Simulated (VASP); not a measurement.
# FeMo: pressure against volume scale, fitted and tested on a withheld row

System: FeMo, 1 Mo and 1 Fe in the cell, space group P-6m2. It takes the structure of a Materials Project entry for FeRu (space group 187 there), with some of its atoms replaced by other elements, volume scaled by an estimate. From the study “FeMo with LDA: from relaxation to properties”.

Method: LDA, spin-polarised from a ferromagnetic start; plane waves and PAW (Mo_sv, Fe); invented cell (VASP 6.6.1). Settings shared by all rows: PAW datasets (Mo_sv, Fe), PAW release LDA 64, 10×10×6 k-mesh, ENCUT 400 eV, ISMEAR -1, SIGMA 0.05 eV, starting moments 1 3 μB. Spin-orbit coupling is left out; it would split some degenerate bands. The k-sampling is coarse for a metal, so the Fermi level, moments, pressures and the shape of the cell carry errors. Only the typed magnetic starts were tried, so the magnetic ground state may differ and with it the other results. All values are for a static lattice at zero temperature.

The table, with one value held back:

```
volume scale  pressure (GPa)
        0.94           20.35
        0.96           12.85
        0.98               ?
           1            0.05
        1.02           -5.41
        1.04          -10.26
        1.06          -14.65
```

**Question.** Choose a law, fit it, and give the withheld pressure (volume scale = 0.98).

**Law.** The bulk modulus is B = −dP/d ln V, and it changes with volume, so the pressure is fitted as a parabola in u = ln(V/1). In symbols, P = c0 + c1 u + c2 u², with pressure in GPa.

**Fit.** Least squares on 6 rows gives c0 = 0.053147, c1 = -288.623 and c2 = 630.601.

```csv
volume scale,u,computed,fit,computed − fit
0.94,-0.061875,20.35,20.326,0.024
0.96,-0.040822,12.85,12.886,-0.036
1,0,0.05,0.053,-0.003
1.02,0.019803,-5.41,-5.415,0.005
1.04,0.039221,-10.26,-10.297,0.037
1.06,0.058269,-14.65,-14.624,-0.026
```

At V = 1, where u = 0, the slope gives B = −dP/d ln V = 289 GPa. The fit crosses zero pressure at u = 1.8e-4, V = 1.

Shape and fractional positions are held, so this modulus can lie above that of a cell free to relax.

**Prediction.** At volume scale = 0.98, u = -0.020203, so the law predicts 6.141 GPa. The computed value is 6.12 GPa, 0.021 below the prediction (0.3 % of it). The row lies between fitted rows, so this is an interpolation. The miss is about equal to the rms residual of the fit, 0.026.

Measured cost of this study's runs, whether or not they are used above (VASP, SCF, LDA, spin-polarised, FeMo, 2 atoms, k-mesh 10×10×6, cutoff 400 eV): 7 runs, 17 to 24 s each, on 1 MPI rank of AMD EPYC 9R45 (Zen 5), shared host.

[Lines on the potential files, build, host, timing and source positions are cut from VASP's logs without a mark.]

[Logs are printed without paths, hosts, clocks, repeated set-up lines and the standing remarks that a program may print on its own settings, such as how far it seeks lower states.]

[Hosts, paths, dates, database ids (printed as entryN), source tags and the programs' standing remarks are cut or masked in the printed files.]

[A measured line is paired with the nearest computed mode of its activity, which favours agreement.]

[In band tables of VASP the shares of atoms and orbitals are scaled to a sum of 1 inside the atoms' spheres.]
